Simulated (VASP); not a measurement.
# Al2W (P6_422) in VASP: single point with r2SCAN

Aim: the single point of Al2W with r2SCAN.

Everything below comes from runs of VASP 6.6.1. Logs are shortened: lines on timing, memory, paths and dates and some standing lists are left out, and cuts for length are marked.

## (1) The cell of the first run

Symmetry: P6_422, No. 181, hexagonal system. Conventional cell: a = 4.835 Å, b = 4.835 Å, c = 6.757 Å, α = 90.00°, β = 90.00°, γ = 120.00°. Within 3.5 Å of W (site symmetry 222) lie 10 Al at 2.65 to 2.80 Å and 4 W at 3.30 Å. Al (site symmetry 2) has 5 W at 2.65 to 2.80 Å and 9 Al at 2.66 to 3.32 Å within 3.5 Å.

## (2) Single point, r2SCAN

The input, POSCAR:

```
Al2W
1.0
    4.8348161509     -0.0000000030      0.0000000000
   -2.4174080729      4.1870736108      0.0000000000
    0.0000000000      0.0000000000      6.7568831942
W Al
3 6
Direct
    0.5000000000      0.5000000000      0.1666666667
    0.0000000000      0.5000000000      0.8333333333
    0.5000000000      0.0000000000      0.5000000000
    0.8317866389      0.1682133611      0.1666666667
    0.6635732778      0.8317866389      0.8333333333
    0.8317866389      0.6635732778      0.5000000000
    0.1682133611      0.8317866389      0.1666666667
    0.3364267222      0.1682133611      0.8333333333
    0.1682133611      0.3364267222      0.5000000000
```

The input, INCAR.step1:

```
SYSTEM = Al2W
ALGO = Normal
EDIFF = 1E-4
ENCUT = 520
GGA = PE
ISMEAR = -1
LASPH = .TRUE.
LCHARG = .FALSE.
LREAL = .FALSE.
LWAVE = .TRUE.
NBANDS = 40
NELM = 60
PREC = Accurate
SIGMA = 0.1
```

The input, INCAR.step2:

```
SYSTEM = Al2W
ALGO = Normal
EDIFF = 1E-6
ENCUT = 520
ISIF = 2
ISMEAR = -1
ISTART = 1
LASPH = .TRUE.
LCHARG = .FALSE.
LMIXTAU = .TRUE.
LREAL = .FALSE.
LWAVE = .FALSE.
METAGGA = R2SCAN
NBANDS = 40
NELM = 60
PREC = Accurate
SIGMA = 0.1
```

The input, KPOINTS:

```
k-points
0
G
  8 8 5
  0 0 0
```

Potentials or basis: VASP PAW PBE potentials, release 64 (W_sv, Al).

Command:

```console
$ cat potpaw_PBE.64/W_sv/POTCAR potpaw_PBE.64/Al/POTCAR > POTCAR
$ cp INCAR.step1 INCAR
$ mpirun -np 1 vasp_std > vasp.out
$ cp INCAR.step2 INCAR
$ mpirun -np 1 vasp_std > vasp.out
```

OUTCAR:

```text
SYSTEM = Al2W
   EDIFF = 1E-6
   ENCUT = 520
   ISIF = 2
   ISMEAR = -1
   ISTART = 1
   LASPH = .TRUE.
   LREAL = .FALSE.
   METAGGA = R2SCAN
   NELM = 60
   PREC = Accurate

 ion  position               nearest neighbor table
   1  0.500  0.500  0.167-   6 2.65   9 2.65   8 2.65   5 2.65   4 2.78   7 2.78   7 2.80   4 2.80
                             7 2.80   4 2.80   3 3.30   3 3.30   2 3.30   2 3.30
   2  0.000  0.500  0.833-   6 2.65   9 2.65   7 2.65   4 2.65   5 2.78   8 2.78   5 2.80   8 2.80
                             8 2.80   5 2.80   3 3.30   3 3.30   1 3.30   1 3.30
   3  0.500  0.000  0.500-   4 2.65   7 2.65   5 2.65   8 2.65   6 2.78   9 2.78   9 2.80   6 2.80
                             6 2.80   9 2.80   2 3.30   2 3.30   1 3.30   1 3.30
   4  0.832  0.168  0.167-   3 2.65   2 2.65   9 2.66   5 2.66   1 2.78   7 2.78   7 2.78   1 2.80
                             1 2.80   7 2.82   6 3.29   8 3.29   6 3.32   8 3.32
   5  0.664  0.832  0.833-   3 2.65   1 2.65   6 2.66   4 2.66   2 2.78   8 2.78   8 2.78   2 2.80
                             2 2.80   8 2.82   9 3.29   7 3.29   9 3.32   7 3.32
   6  0.832  0.664  0.500-   1 2.65   2 2.65   7 2.66   5 2.66   3 2.78   9 2.78   9 2.78   3 2.80
                             3 2.80   9 2.82   8 3.29   4 3.29   8 3.32   4 3.32
   7  0.168  0.832  0.167-   3 2.65   2 2.65   6 2.66   8 2.66   1 2.78   4 2.78   4 2.78   1 2.80
                             1 2.80   4 2.82   9 3.29   5 3.29   9 3.32   5 3.32
   8  0.336  0.168  0.833-   3 2.65   1 2.65   9 2.66   7 2.66   2 2.78   5 2.78   5 2.78   2 2.80
                             2 2.80   5 2.82   6 3.29   4 3.29   6 3.32   4 3.32
   9  0.168  0.336  0.500-   1 2.65   2 2.65   4 2.66   8 2.66   3 2.78   6 2.78   6 2.78   3 2.80
                             3 2.80   6 2.82   5 3.29   7 3.29   5 3.32   7 3.32

  LATTYP: Found a hexagonal cell.
 ALAT       =     4.8348161509
 C/A-ratio  =     1.3975470800

  Lattice vectors:

 A1 = (   4.8348161509,  -0.0000000030,   0.0000000000)
 A2 = (  -2.4174080729,   4.1870736108,   0.0000000000)
 A3 = (   0.0000000000,   0.0000000000,   6.7568831942)

Analysis of symmetry for initial positions (statically):
=====================================================================
 Subroutine PRICEL returns:
 Original cell was already a primitive cell.

 Routine SETGRP: Setting up the symmetry group for a
 hexagonal supercell.

 Subroutine GETGRP returns: Found 12 space group operations
 (whereof  4 operations were pure point group operations)
 out of a pool of 24 trial point group operations.

The static configuration has the point symmetry D_2 .
 The point group associated with its full space group is D_6 .

Analysis of symmetry for dynamics (positions and initial velocities):
=====================================================================
 Subroutine PRICEL returns:
 Original cell was already a primitive cell.

 Routine SETGRP: Setting up the symmetry group for a
 hexagonal supercell.

 Subroutine GETGRP returns: Found 12 space group operations
 (whereof  4 operations were pure point group operations)
 out of a pool of 24 trial point group operations.

The dynamic configuration has the point symmetry D_2 .
 The point group associated with its full space group is D_6 .

 Subroutine INISYM returns: Found 12 space group operations
 (whereof  4 operations are pure point group operations),
 and found     1 'primitive' translations

----------------------------------------------------------------------------------------

                                     Primitive cell

  volume of cell :     136.7845

  direct lattice vectors                    reciprocal lattice vectors
     4.834816151 -0.000000003  0.000000000     0.206833098  0.119415144  0.000000000
    -2.417408073  4.187073611  0.000000000     0.000000000  0.238830289  0.000000000
     0.000000000  0.000000000  6.756883194     0.000000000  0.000000000  0.147997231

  length of vectors
     4.834816151  4.834816151  6.756883194     0.238830289  0.238830289  0.147997231

  position of ions in fractional coordinates (direct lattice)
     0.500000000  0.500000000  0.166666667
     0.000000000  0.500000000  0.833333333
     0.500000000  0.000000000  0.500000000
     0.831786639  0.168213361  0.166666667
     0.663573278  0.831786639  0.833333333
     0.831786639  0.663573278  0.500000000
     0.168213361  0.831786639  0.166666667
     0.336426722  0.168213361  0.833333333
     0.168213361  0.336426722  0.500000000

  ion indices of the primitive-cell ions
   primitive index   ion index
                 1           1
                 2           2
                 3           3
                 4           4
                 5           5
                 6           6
                 7           7
                 8           8
                 9           9

----------------------------------------------------------------------------------------

 KPOINTS: k-points

Automatic generation of k-mesh.
 Grid dimensions read from file:
 generate k-points for:    8    8    5

 Generating k-lattice:

  Cartesian coordinates                     Fractional coordinates (reciprocal lattice)
     0.025854137  0.014926893  0.000000000     0.125000000  0.000000000  0.000000000
     0.000000000  0.029853786  0.000000000     0.000000000  0.125000000  0.000000000
     0.000000000  0.000000000  0.029599446     0.000000000  0.000000000  0.200000000

  Length of vectors
     0.029853786  0.029853786  0.029599446

  Shift w.r.t. Gamma in fractional coordinates (k-lattice)
     0.000000000  0.000000000  0.000000000

 Subroutine IBZKPT returns following result:
 ===========================================

 Found     30 irreducible k-points:

 Following reciprocal coordinates:
            Coordinates               Weight
  0.000000  0.000000  0.000000      1.000000
  0.125000 -0.000000  0.000000      6.000000
  0.250000 -0.000000  0.000000      6.000000
  0.375000 -0.000000  0.000000      6.000000
  0.500000 -0.000000  0.000000      3.000000
  0.125000  0.125000  0.000000      6.000000
[... 16 lines left out ...]
  0.250000 -0.000000  0.400000     12.000000
  0.375000 -0.000000  0.400000     12.000000
 [... further k-points ...]
   k-points           NKPTS =     30   k-points in BZ     NKDIM =     30   number of bands    NBANDS=     40
   number of dos      NEDOS =    301   number of ions     NIONS =      9
   total plane-waves  NPLWV =  64800
   dimension x,y,z NGX =    36 NGY =   36 NGZ =   50
   dimension x,y,z NGXF=    72 NGYF=   72 NGZF=  100
   ions per type =               3   6
   NGX,Y,Z   is equivalent  to a cutoff of  12.38, 12.38, 12.30 a.u.
   NGXF,Y,Z  is equivalent  to a cutoff of  24.76, 24.76, 24.60 a.u.
 SYSTEM =  Al2W
   PREC   = accura    normal or accurate (medium, high low for compatibility)
   ISTART =      1    job   : 0-new  1-cont  2-samecut
   ICHARG =      0    charge: 1-file 2-atom 10-const
   ISPIN  =      1    spin polarized calculation?
   LNONCOLLINEAR =      F non collinear calculations
   LSORBIT =      F    spin-orbit coupling
   LASPH  =      T    aspherical Exc in radial PAW
   ENCUT  =  520.0 eV  38.22 Ry    6.18 a.u.   8.99  8.99 12.56*2*pi/ulx,y,z
   NELM   =     60;   NELMIN=  2; NELMDL=  0     # of ELM steps
   EDIFF  = 0.1E-05   stopping-criterion for ELM
   LREAL  =      F    real-space projection
   EDIFFG = 0.1E-04   stopping-criterion for IOM
   NSW    =      0    number of steps for IOM
   IBRION =     -1    ionic relax: 0-MD 1-quasi-New 2-CG
   NFREE  =      0    steps in history (QN), initial steepest desc. (CG)
   ISIF   =      2    stress and relaxation
   ISYM   =      2    0-nonsym 1-usesym 2-fastsym
   POTIM  = 0.5000    time-step for ionic-motion
   TEBEG  =    0.0;   TEEND  =   0.0 temperature during run
   PSTRESS=    0.0 pullay stress
   NELECT =      60.0000    total number of electrons
   NUPDOWN=      -1.0000    fix difference up-down
   EMIN   =  10.00;   EMAX   =-10.00  energy-range for DOS
   EFERMI =   0.00;   METHOD = LEGACY
   ISMEAR =    -1;   SIGMA  =   0.10  broadening in eV -4-tet -1-fermi 0-gaus
   EFERMI_NEDOS =   21; number of points for ismear=-14 and -15
   IALGO  =     38    algorithm
   IMIX   =      4    mixing-type and parameters
     AMIX     =   0.40;   BMIX     =  1.00
     AMIX_MAG =   1.60;   BMIX_MAG =  1.00
  volume/ion in A,a.u.               =      15.20       102.56
  Fermi-wavevector in a.u.,A,eV,Ry     =   1.243883  2.350598 21.051551  1.547245
  Thomas-Fermi vector in A             =   2.378174
   LORBIT       =      0    0 simple, 1 ext, 2 COOP (PROOUT), +10 PAW based schemes
   METAGGA = R2SCAN    functional components
   LHFCALC =     F    Hartree Fock is set to
   AEXX    =    0.0000 exact exchange contribution
   IVDW    =     0    specifies the selected vdW correction
   LEPSILON=     F    determine dielectric tensor
   LRPA    =     F    only Hartree local field effects (RPA)
 non-spin polarized calculation
  energy-cutoff  :      520.00
  volume of cell :      136.78
 maximum number of plane-waves:      3708
 NGX is ok and might be reduce to    36
   NGX = 17   NGY = 17   NGZ = 25

 number of electron      60.0000009 magnetization

 Free energy of the ion-electron system (eV)
  ---------------------------------------------------
  ext. energy  EPLUGINS =         0.00000000
  ---------------------------------------------------
  free energy    TOTEN  =      -194.86856534 eV

  energy without entropy =     -194.67534697  energy(sigma->0) =     -194.77195616

 E-fermi :   8.8220     XC(G=0): -12.5698

 val. band max:        8.8073783287   @ k =   0.1250   0.1250   0.2000
 cond. band min:       8.8283317374   @ k =   0.2500   0.1250   0.0000
 fundamental gap:      0.0209534087
 Fermi energy:         8.8220330633

 k-point     1 :       0.0000    0.0000    0.0000
  band No.  band energies     occupation
      1     -66.3433      2.00000
      2     -66.3350      2.00000
      3     -66.3350      2.00000
      4     -30.0102      2.00000
      5     -30.0102      2.00000
      6     -30.0014      2.00000
[... 32 lines left out ...]
     39      13.5696      0.00000
[... 988 lines left out ...]
     39      13.8516      0.00000
     40      14.1717      0.00000

 [... further k-points ...]
[... 5 lines left out ...]
  --------------------------------------------------------------------------------------
  -------------------------------------------------------------------------------------
  Total       -0.1388480     -0.1388480     -0.1854254      0.0000000      0.0000000     -0.0000000
  in kB       -1.6263476     -1.6263476     -2.1719155      0.0000000      0.0000000     -0.0000000
  external PRESSURE =      -1.8082036 kB  Pullay stress =       0.0000000 kB

 VOLUME and BASIS-vectors are now :
 -----------------------------------------------------------------------------
  energy-cutoff  :      520.00
  volume of cell :      136.78
      direct lattice vectors                 reciprocal lattice vectors
     4.834816151 -0.000000003  0.000000000     0.206833098  0.119415144  0.000000000
    -2.417408073  4.187073611  0.000000000     0.000000000  0.238830289  0.000000000
     0.000000000  0.000000000  6.756883194     0.000000000  0.000000000  0.147997231

 POSITION                                       TOTAL-FORCE (eV/Angst)
 -----------------------------------------------------------------------------------
      1.20870      2.09354      1.12615         0.000000     -0.000000     -0.000000
     -1.20870      2.09354      5.63074         0.000000     -0.000000     -0.000000
      2.41741     -0.00000      3.37844         0.000000     -0.000000     -0.000000
      3.61490      0.70432      1.12615         0.007661     -0.004423      0.000000
      1.19749      3.48275      5.63074         0.007661      0.004423     -0.000000
      2.41741      2.77843      3.37844         0.000000      0.008846     -0.000000
     -1.19749      3.48275      1.12615        -0.007661      0.004423      0.000000
      1.21992      0.70432      5.63074        -0.007661     -0.004423      0.000000
      0.00000      1.40864      3.37844        -0.000000     -0.008846     -0.000000
 -----------------------------------------------------------------------------------
    total drift:                               -0.000000      0.000000     -0.000004

  FREE ENERGIE OF THE ION-ELECTRON SYSTEM (eV)
  ---------------------------------------------------
  free  energy   TOTEN  =      -194.8685653422 eV

  energy  without entropy=     -194.6753469732  energy(sigma->0) =     -194.77195616
```

It took 10 min on 1 thread of AMD EPYC 7R13 (Zen 3), shared host; peak memory 0.29 GiB.

What came out:

```yaml
Free_energy: -194.8686 eV
Pressure: -0.2 GPa
Largest_force: 0.009 eV/Å
Band_gap_on_the_k_mesh: zero (bands 30 and 31 overlap by 0.58 eV)
```

Forces in eV/Å, atoms in the order of the input:
```
W    0.000  0.000  0.000
W    0.000  0.000  0.000
W    0.000  0.000  0.000
Al   0.008 -0.004  0.000
Al   0.008  0.004  0.000
Al   0.000  0.009  0.000
Al  -0.008  0.004  0.000
Al  -0.008 -0.004  0.000
Al   0.000 -0.009  0.000
```

Levels at points of the mesh, in eV from the Fermi level:
| k point | band 26 | band 27 | band 28 | band 29 | band 30 | band 31 | band 32 | band 33 | band 34 | band 35 |
| --- | --- | --- | --- | --- | --- | --- | --- | --- | --- | --- |
| (0.00, 0.00, 0.00) | -1.30 | -1.11 | -1.11 | -0.83 | -0.83 | -0.34 | 0.17 | 0.75 | 4.13 | 4.37 |
| (0.50, 0.00, 0.00) | -1.26 | -1.10 | -1.03 | -0.32 | -0.23 | 0.42 | 1.01 | 1.01 | 2.56 | 2.57 |

Caveat: the PAW data sets were made with another functional, which shifts forces and pressure a little; spin-orbit coupling is left out, which moves the levels of the heavy elements.
